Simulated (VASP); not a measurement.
# YbSi2 (P6/mmm) in VASP: notebook

The runs below take YbSi2 through single point, with r2SCAN.

All numbers are computed with VASP 6.6.1; they aren't measurements. Logs are shortened: lines on timing, memory, paths and dates and some standing lists are left out, and cuts for length are marked.

### 1 The cell of the first run

Symmetry: P6/mmm, No. 191, hexagonal system. Conventional cell: a = 3.771 Å, b = 3.771 Å, c = 4.098 Å, α = 90.00°, β = 90.00°, γ = 120.00°. Yb (site symmetry 6/mmm) has 12 Si at 2.99 Å and 6 Yb at 3.77 Å within 3.9 Å. Si (site symmetry -6m2) has 3 Si at 2.18 Å and 6 Yb at 2.99 Å within 3.0 Å.

### 2 Single point, r2SCAN

POSCAR reads:

```
YbSi2
1.0
    3.7710000000      0.0000000000      0.0000000000
   -1.8855000000      3.2657818000      0.0000000000
    0.0000000000      0.0000000000      4.0980000000
Yb Si
1 2
Direct
    0.0000000000      0.0000000000      0.0000000000
    0.3333333338      0.6666666677      0.5000000000
    0.6666666662      0.3333333323      0.5000000000
```

INCAR.step1 reads:

```
SYSTEM = YbSi2
PREC = Accurate ; ENCUT = 520
ISMEAR = -1 ; SIGMA = 0.1
LREAL = .False. ; LASPH = .True.
NELM = 100 ; NBANDS = 23
GGA = PE ; ALGO = Normal
EDIFF = 1E-4 ; LWAVE = .True.
LCHARG = .False.
```

INCAR.step2 reads:

```
SYSTEM = YbSi2
PREC = Accurate ; ENCUT = 520
EDIFF = 1E-6 ; ISMEAR = -1
SIGMA = 0.1 ; LREAL = .False.
LASPH = .True. ; NELM = 100
ALGO = Normal ; ISIF = 2
LWAVE = .False. ; LCHARG = .False.
METAGGA = R2SCAN ; LMIXTAU = .True.
NBANDS = 23 ; ISTART = 1
```

KPOINTS reads:

```
Automatic mesh
0
Gamma
  4 4 4
  0 0 0
```

Potentials or basis: VASP PAW PBE potentials, release 64 (Yb, Si).

Run with:

```bash
$ cat potpaw_PBE.64/Yb/POTCAR potpaw_PBE.64/Si/POTCAR > POTCAR
$ cp INCAR.step1 INCAR
$ mpirun -np 1 vasp_std > vasp.out
$ cp INCAR.step2 INCAR
$ mpirun -np 1 vasp_std > vasp.out
```

OUTCAR:

```text
SYSTEM = YbSi2
   PREC = Accurate
   ENCUT = 520
   EDIFF = 1E-6
   ISMEAR = -1
   LREAL = .False.
   LASPH = .True.
   NELM = 100
   ISIF = 2
   METAGGA = R2SCAN
   ISTART = 1

 ion  position               nearest neighbor table
   1  0.000  0.000  0.000-   2 2.99   3 2.99   2 2.99   3 2.99   3 2.99   3 2.99   2 2.99   2 2.99
                             3 2.99   3 2.99   2 2.99   2 2.99
   2  0.333  0.667  0.500-   3 2.18   3 2.18   3 2.18   1 2.99   1 2.99   1 2.99   1 2.99   1 2.99
                             1 2.99
   3  0.667  0.333  0.500-   2 2.18   2 2.18   2 2.18   1 2.99   1 2.99   1 2.99   1 2.99   1 2.99
                             1 2.99

  LATTYP: Found a hexagonal cell.
 ALAT       =     3.7710000000
 C/A-ratio  =     1.0867143994

  Lattice vectors:

 A1 = (   3.7710000000,   0.0000000000,   0.0000000000)
 A2 = (  -1.8855000000,   3.2657818000,   0.0000000000)
 A3 = (   0.0000000000,   0.0000000000,   4.0980000000)

Analysis of symmetry for initial positions (statically):
=====================================================================
 Subroutine PRICEL returns:
 Original cell was already a primitive cell.

 Routine SETGRP: Setting up the symmetry group for a
 hexagonal supercell.

 Subroutine GETGRP returns: Found 24 space group operations
 (whereof 24 operations were pure point group operations)
 out of a pool of 24 trial point group operations.

The static configuration has the point symmetry D_6h.

Analysis of symmetry for dynamics (positions and initial velocities):
=====================================================================
 Subroutine PRICEL returns:
 Original cell was already a primitive cell.

 Routine SETGRP: Setting up the symmetry group for a
 hexagonal supercell.

 Subroutine GETGRP returns: Found 24 space group operations
 (whereof 24 operations were pure point group operations)
 out of a pool of 24 trial point group operations.

The dynamic configuration has the point symmetry D_6h.

 Subroutine INISYM returns: Found 24 space group operations
 (whereof 24 operations are pure point group operations),
 and found     1 'primitive' translations

----------------------------------------------------------------------------------------

                                     Primitive cell

  volume of cell :      50.4679

  direct lattice vectors                    reciprocal lattice vectors
     3.771000000  0.000000000  0.000000000     0.265181649  0.153102697  0.000000000
    -1.885500000  3.265781800  0.000000000     0.000000000  0.306205393  0.000000000
     0.000000000  0.000000000  4.098000000     0.000000000  0.000000000  0.244021474

  length of vectors
     3.771000000  3.771000002  4.098000000     0.306205393  0.306205393  0.244021474

  position of ions in fractional coordinates (direct lattice)
     0.000000000  0.000000000  0.000000000
     0.333333334  0.666666668  0.500000000
     0.666666666  0.333333332  0.500000000

  ion indices of the primitive-cell ions
   primitive index   ion index
                 1           1
                 2           2
                 3           3

----------------------------------------------------------------------------------------

 KPOINTS: Automatic mesh

Automatic generation of k-mesh.
 Grid dimensions read from file:
 generate k-points for:    4    4    4

 Generating k-lattice:

  Cartesian coordinates                     Fractional coordinates (reciprocal lattice)
     0.066295412  0.038275674  0.000000000     0.250000000  0.000000000  0.000000000
     0.000000000  0.076551348  0.000000000     0.000000000  0.250000000  0.000000000
     0.000000000  0.000000000  0.061005368     0.000000000  0.000000000  0.250000000

  Length of vectors
     0.076551348  0.076551348  0.061005368

  Shift w.r.t. Gamma in fractional coordinates (k-lattice)
     0.000000000  0.000000000  0.000000000

 Subroutine IBZKPT returns following result:
 ===========================================

 Found     12 irreducible k-points:

 Following reciprocal coordinates:
            Coordinates               Weight
  0.000000  0.000000  0.000000      1.000000
  0.250000  0.000000  0.000000      6.000000
  0.500000  0.000000  0.000000      3.000000
  0.250000  0.250000  0.000000      6.000000
  0.000000  0.000000  0.250000      2.000000
  0.250000  0.000000  0.250000     12.000000
  0.500000  0.000000  0.250000      6.000000
  0.250000  0.250000  0.250000     12.000000
  0.000000  0.000000  0.500000      1.000000
  0.250000  0.000000  0.500000      6.000000
  0.500000  0.000000  0.500000      3.000000
  0.250000  0.250000  0.500000      6.000000
   k-points           NKPTS =     12   k-points in BZ     NKDIM =     12   number of bands    NBANDS=     23
   number of dos      NEDOS =    301   number of ions     NIONS =      3
   total plane-waves  NPLWV =  23520
   dimension x,y,z NGX =    28 NGY =   28 NGZ =   30
   dimension x,y,z NGXF=    56 NGYF=   56 NGZF=   60
   ions per type =               1   2
   NGX,Y,Z   is equivalent  to a cutoff of  12.34, 12.34, 12.17 a.u.
   NGXF,Y,Z  is equivalent  to a cutoff of  24.69, 24.69, 24.34 a.u.
 SYSTEM =  YbSi2
   PREC   = accura    normal or accurate (medium, high low for compatibility)
   ISTART =      1    job   : 0-new  1-cont  2-samecut
   ICHARG =      0    charge: 1-file 2-atom 10-const
   ISPIN  =      1    spin polarized calculation?
   LNONCOLLINEAR =      F non collinear calculations
   LSORBIT =      F    spin-orbit coupling
   LASPH  =      T    aspherical Exc in radial PAW
   ENCUT  =  520.0 eV  38.22 Ry    6.18 a.u.   7.01  7.01  7.62*2*pi/ulx,y,z
   NELM   =    100;   NELMIN=  2; NELMDL=  0     # of ELM steps
   EDIFF  = 0.1E-05   stopping-criterion for ELM
   LREAL  =      F    real-space projection
   EDIFFG = 0.1E-04   stopping-criterion for IOM
   NSW    =      0    number of steps for IOM
   IBRION =     -1    ionic relax: 0-MD 1-quasi-New 2-CG
   NFREE  =      0    steps in history (QN), initial steepest desc. (CG)
   ISIF   =      2    stress and relaxation
   ISYM   =      2    0-nonsym 1-usesym 2-fastsym
   POTIM  = 0.5000    time-step for ionic-motion
   TEBEG  =    0.0;   TEEND  =   0.0 temperature during run
   PSTRESS=    0.0 pullay stress
   NELECT =      32.0000    total number of electrons
   NUPDOWN=      -1.0000    fix difference up-down
   EMIN   =  10.00;   EMAX   =-10.00  energy-range for DOS
   EFERMI =   0.00;   METHOD = LEGACY
   ISMEAR =    -1;   SIGMA  =   0.10  broadening in eV -4-tet -1-fermi 0-gaus
   EFERMI_NEDOS =   21; number of points for ismear=-14 and -15
   IALGO  =     38    algorithm
   IMIX   =      4    mixing-type and parameters
     AMIX     =   0.40;   BMIX     =  1.00
     AMIX_MAG =   1.60;   BMIX_MAG =  1.00
  volume/ion in A,a.u.               =      16.82       113.52
  Fermi-wavevector in a.u.,A,eV,Ry     =   1.406435  2.657776 26.913125  1.978059
  Thomas-Fermi vector in A             =   2.528795
   LORBIT       =      0    0 simple, 1 ext, 2 COOP (PROOUT), +10 PAW based schemes
   METAGGA = R2SCAN    functional components
   LHFCALC =     F    Hartree Fock is set to
   AEXX    =    0.0000 exact exchange contribution
   IVDW    =     0    specifies the selected vdW correction
   LEPSILON=     F    determine dielectric tensor
   LRPA    =     F    only Hartree local field effects (RPA)
 non-spin polarized calculation
  energy-cutoff  :      520.00
  volume of cell :       50.47
 maximum number of plane-waves:      1375
 NGX is ok and might be reduce to    28
   NGX = 13   NGY = 13   NGZ = 15

 number of electron      31.9999986 magnetization

 Free energy of the ion-electron system (eV)
  ---------------------------------------------------
  ext. energy  EPLUGINS =         0.00000000
  ---------------------------------------------------
  free energy    TOTEN  =       -54.47686801 eV

  energy without entropy =      -54.42058730  energy(sigma->0) =      -54.44872765

 E-fermi :   7.1736     XC(G=0): -12.0897

 val. band max:        7.0857319882   @ k =   0.2500   0.2500   0.0000
 cond. band min:       7.5510232117   @ k =   0.2500   0.0000   0.5000
 fundamental gap:      0.4652912235
 Fermi energy:         7.1736014183

 k-point     1 :       0.0000    0.0000    0.0000
  band No.  band energies     occupation
      1     -45.9051      2.00000
      2     -17.6999      2.00000
      3     -17.4640      2.00000
      4     -17.4638      2.00000
      5      -6.6397      2.00000
      6       3.7538      2.00000
[... 15 lines left out ...]
     22      12.4731      0.00000
     23      12.6667      0.00000

 k-point     2 :       0.2500    0.0000    0.0000
  band No.  band energies     occupation
      1     -45.9003      2.00000
      2     -17.6752      2.00000
      3     -17.6041      2.00000
      4     -17.4944      2.00000
      5      -5.6950      2.00000
      6       0.7347      2.00000
[... 15 lines left out ...]
     22      12.9294      0.00000
     23      13.9620      0.00000

 k-point     3 :       0.5000    0.0000    0.0000
  band No.  band energies     occupation
      1     -45.8954      2.00000
      2     -17.7380      2.00000
      3     -17.6503      2.00000
      4     -17.5246      2.00000
      5      -3.5595      2.00000
      6      -2.5379      2.00000
[... 15 lines left out ...]
     22      13.6444      0.00000
     23      16.4695      0.00000

 k-point     4 :       0.2500    0.2500    0.0000
  band No.  band energies     occupation
      1     -45.8954      2.00000
      2     -17.6858      2.00000
      3     -17.6503      2.00000
      4     -17.5787      2.00000
      5      -3.9959      2.00000
      6      -1.3046      2.00000
[... 15 lines left out ...]
     22      13.4202      0.00000
     23      14.6301      0.00000

 k-point     5 :       0.0000    0.0000    0.2500
  band No.  band energies     occupation
      1     -45.9042      2.00000
      2     -17.7743      2.00000
      3     -17.4590      2.00000
      4     -17.4589      2.00000
      5      -6.1673      2.00000
      6       1.5785      2.00000
[... 15 lines left out ...]
     22      12.8701      0.00000
     23      14.0738      0.00000

 k-point     6 :       0.2500    0.0000    0.2500
  band No.  band energies     occupation
      1     -45.8994      2.00000
      2     -17.7394      2.00000
      3     -17.5926      2.00000
      4     -17.4887      2.00000
      5      -5.3690      2.00000
      6       0.8291      2.00000
[... 15 lines left out ...]
     22      12.7207      0.00000
     23      13.3550      0.00000

 k-point     7 :       0.5000    0.0000    0.2500
  band No.  band energies     occupation
      1     -45.8946      2.00000
      2     -17.7223      2.00000
      3     -17.7034      2.00000
      4     -17.5183      2.00000
      5      -3.7038      2.00000
      6      -2.0968      2.00000
[... 15 lines left out ...]
     22      13.9557      0.00000
     23      14.8498      0.00000

 k-point     8 :       0.2500    0.2500    0.2500
  band No.  band energies     occupation
      1     -45.8946      2.00000
      2     -17.7043      2.00000
      3     -17.6715      2.00000
      4     -17.5701      2.00000
      5      -3.9184      2.00000
      6      -1.3016      2.00000
[... 15 lines left out ...]
     22      13.7145      0.00000
     23      14.6870      0.00000

 k-point     9 :       0.0000    0.0000    0.5000
  band No.  band energies     occupation
      1     -45.9033      2.00000
      2     -17.8467      2.00000
      3     -17.4540      2.00000
      4     -17.4539      2.00000
      5      -5.5884      2.00000
      6       0.1746      2.00000
[... 15 lines left out ...]
     22      11.6371      0.00000
     23      14.0505      0.00000

 k-point    10 :       0.2500    0.0000    0.5000
  band No.  band energies     occupation
      1     -45.8985      2.00000
      2     -17.8012      2.00000
      3     -17.5823      2.00000
      4     -17.4831      2.00000
      5      -5.0046      2.00000
      6       1.0616      2.00000
[... 15 lines left out ...]
     22      14.8052      0.00000
     23      14.9689      0.00000

 k-point    11 :       0.5000    0.0000    0.5000
  band No.  band energies     occupation
      1     -45.8937      2.00000
      2     -17.7556      2.00000
      3     -17.7065      2.00000
      4     -17.5119      2.00000
      5      -3.8445      2.00000
      6      -1.5528      2.00000
[... 15 lines left out ...]
     22      13.8728      0.00000
     23      14.2441      0.00000

 k-point    12 :       0.2500    0.2500    0.5000
  band No.  band energies     occupation
      1     -45.8937      2.00000
      2     -17.7558      2.00000
      3     -17.6587      2.00000
      4     -17.5614      2.00000
      5      -3.8592      2.00000
      6      -1.3019      2.00000
[... 15 lines left out ...]
     22      14.1422      0.00000
     23      14.5690      0.00000

------------------------ aborting loop because EDIFF is reached ----------------------------------------

  FORCE on cell =-STRESS in cart. coord.  units (eV):
  Direction    XX          YY          ZZ          XY          YZ          ZX
  --------------------------------------------------------------------------------------
  -------------------------------------------------------------------------------------
  Total        6.9243512      6.9243512      0.3246164     -0.0000000     -0.0000000      0.0000000
  in kB      219.8234503    219.8234506     10.3054140     -0.0000000     -0.0000000      0.0000000
  external PRESSURE =     149.9841050 kB  Pullay stress =       0.0000000 kB

 VOLUME and BASIS-vectors are now :
 -----------------------------------------------------------------------------
  energy-cutoff  :      520.00
  volume of cell :       50.47
      direct lattice vectors                 reciprocal lattice vectors
     3.771000000  0.000000000  0.000000000     0.265181649  0.153102697  0.000000000
    -1.885500000  3.265781800  0.000000000     0.000000000  0.306205393  0.000000000
     0.000000000  0.000000000  4.098000000     0.000000000  0.000000000  0.244021474

 POSITION                                       TOTAL-FORCE (eV/Angst)
 -----------------------------------------------------------------------------------
      0.00000      0.00000      0.00000        -0.000000      0.000000     -0.000000
     -0.00000      2.17719      2.04900         0.000000      0.000000     -0.000000
      1.88550      1.08859      2.04900        -0.000000      0.000000      0.000000
 -----------------------------------------------------------------------------------
    total drift:                               -0.000000     -0.000000     -0.000000

  FREE ENERGIE OF THE ION-ELECTRON SYSTEM (eV)
  ---------------------------------------------------
  free  energy   TOTEN  =       -54.4768680063 eV

  energy  without entropy=      -54.4205872998  energy(sigma->0) =      -54.44872765
```

Wall time 86 s (1 thread of Intel Xeon Platinum 8259CL at 2.50GHz (Skylake/Cascade Lake), shared host); peak memory 0.18 GiB.

What came out:

```yaml
Free_energy: -54.4769 eV
Pressure: 15.0 GPa
Band_gap_on_the_k_mesh: zero (bands 16 and 17 overlap by 0.82 eV)
```

Caveat: the k points lie up to 0.48 Å⁻¹ apart, too coarse for converged energies and pressures of a metal; the PAW data sets were made with another functional, which shifts forces and pressure a little; spin-orbit coupling is left out, which moves the levels of the heavy elements. Spin polarisation is off, so any magnetic state and its effect on volume and gap are missing.

### 3 Single point, r2SCAN

POSCAR is that of step 2.

INCAR.step1 reads:

```
SYSTEM = YbSi2
ALGO     = Normal         ! electronic algorithm
EDIFF    = 1E-4           ! SCF threshold, eV
ENCUT    = 520            ! plane-wave cutoff, eV
GGA      = PE             ! functional
ISMEAR   = -1             ! smearing method
LASPH    = .True.         ! aspherical terms in the spheres
LCHARG   = .False.        ! write CHGCAR
LREAL    = .False.        ! projectors in reciprocal space
LWAVE    = .True.         ! write WAVECAR
NBANDS   = 23             ! bands
NELM     = 60             ! most SCF steps
PREC     = Accurate       ! precision mode
SIGMA    = 0.1            ! smearing width, eV
```

INCAR.step2 reads:

```
SYSTEM = YbSi2
ALGO     = Normal         ! electronic algorithm
EDIFF    = 1E-6           ! SCF threshold, eV
ENCUT    = 520            ! plane-wave cutoff, eV
ISIF     = 2              ! what is computed and relaxed
ISMEAR   = -1             ! smearing method
ISTART   = 1            
LASPH    = .True.         ! aspherical terms in the spheres
LCHARG   = .True.         ! write CHGCAR
LELF     = .True.         ! ELF
LMIXTAU  = .True.       
LREAL    = .False.        ! projectors in reciprocal space
LVHAR    = .True.       
LWAVE    = .False.        ! write WAVECAR
METAGGA  = R2SCAN         ! meta-GGA
NBANDS   = 23             ! bands
NELM     = 60             ! most SCF steps
PREC     = Accurate       ! precision mode
SIGMA    = 0.1            ! smearing width, eV
```

KPOINTS reads:

```
k-points
0
Gamma
  6 6 5
  0 0 0
```

Potentials or basis: VASP PAW PBE potentials, release 64 (Yb, Si).

Run with:

```bash
$ cat potpaw_PBE.64/Yb/POTCAR potpaw_PBE.64/Si/POTCAR > POTCAR
$ cp INCAR.step1 INCAR
$ mpirun -np 1 vasp_std > vasp.out
$ cp INCAR.step2 INCAR
$ mpirun -np 1 vasp_std > vasp.out
```

It took 5.4 min on 1 thread of Intel Xeon Platinum 8259CL at 2.50GHz (Skylake/Cascade Lake), shared host; peak memory 0.19 GiB.

Results (log left out):

| Quantity | Value |
| --- | --- |
| Free energy | -54.3241 eV |
| Pressure | 14.2 GPa |
| Band gap on the k mesh | zero (bands 16 and 17 overlap by 0.79 eV) |

Stress tensor (GPa, compression positive):
```
21.30  0.00  0.00
 0.00 21.30  0.00
 0.00  0.00  0.02
```

Levels at points of the mesh, in eV from the Fermi level:
```
           k point  band 13  band 14  band 15  band 16  band 17  band 18  band 19  band 20
(0.00, 0.00, 0.00)    -0.79    -0.79    -0.61    -0.59     1.23     1.65     1.65     4.38
(0.50, 0.00, 0.00)    -0.72    -0.69    -0.63    -0.60     0.91     2.46     3.06     3.53
```

Caveat: the stress differs along the axes, from 0 to 21 GPa; the PAW data sets were made with another functional, which shifts forces and pressure a little; spin-orbit coupling is left out, which moves the levels of the heavy elements. Spin polarisation is off, so any magnetic state and its effect on volume and gap are missing.

The gap in the log of VASP goes by the Fermi energy; the results here count the filled bands.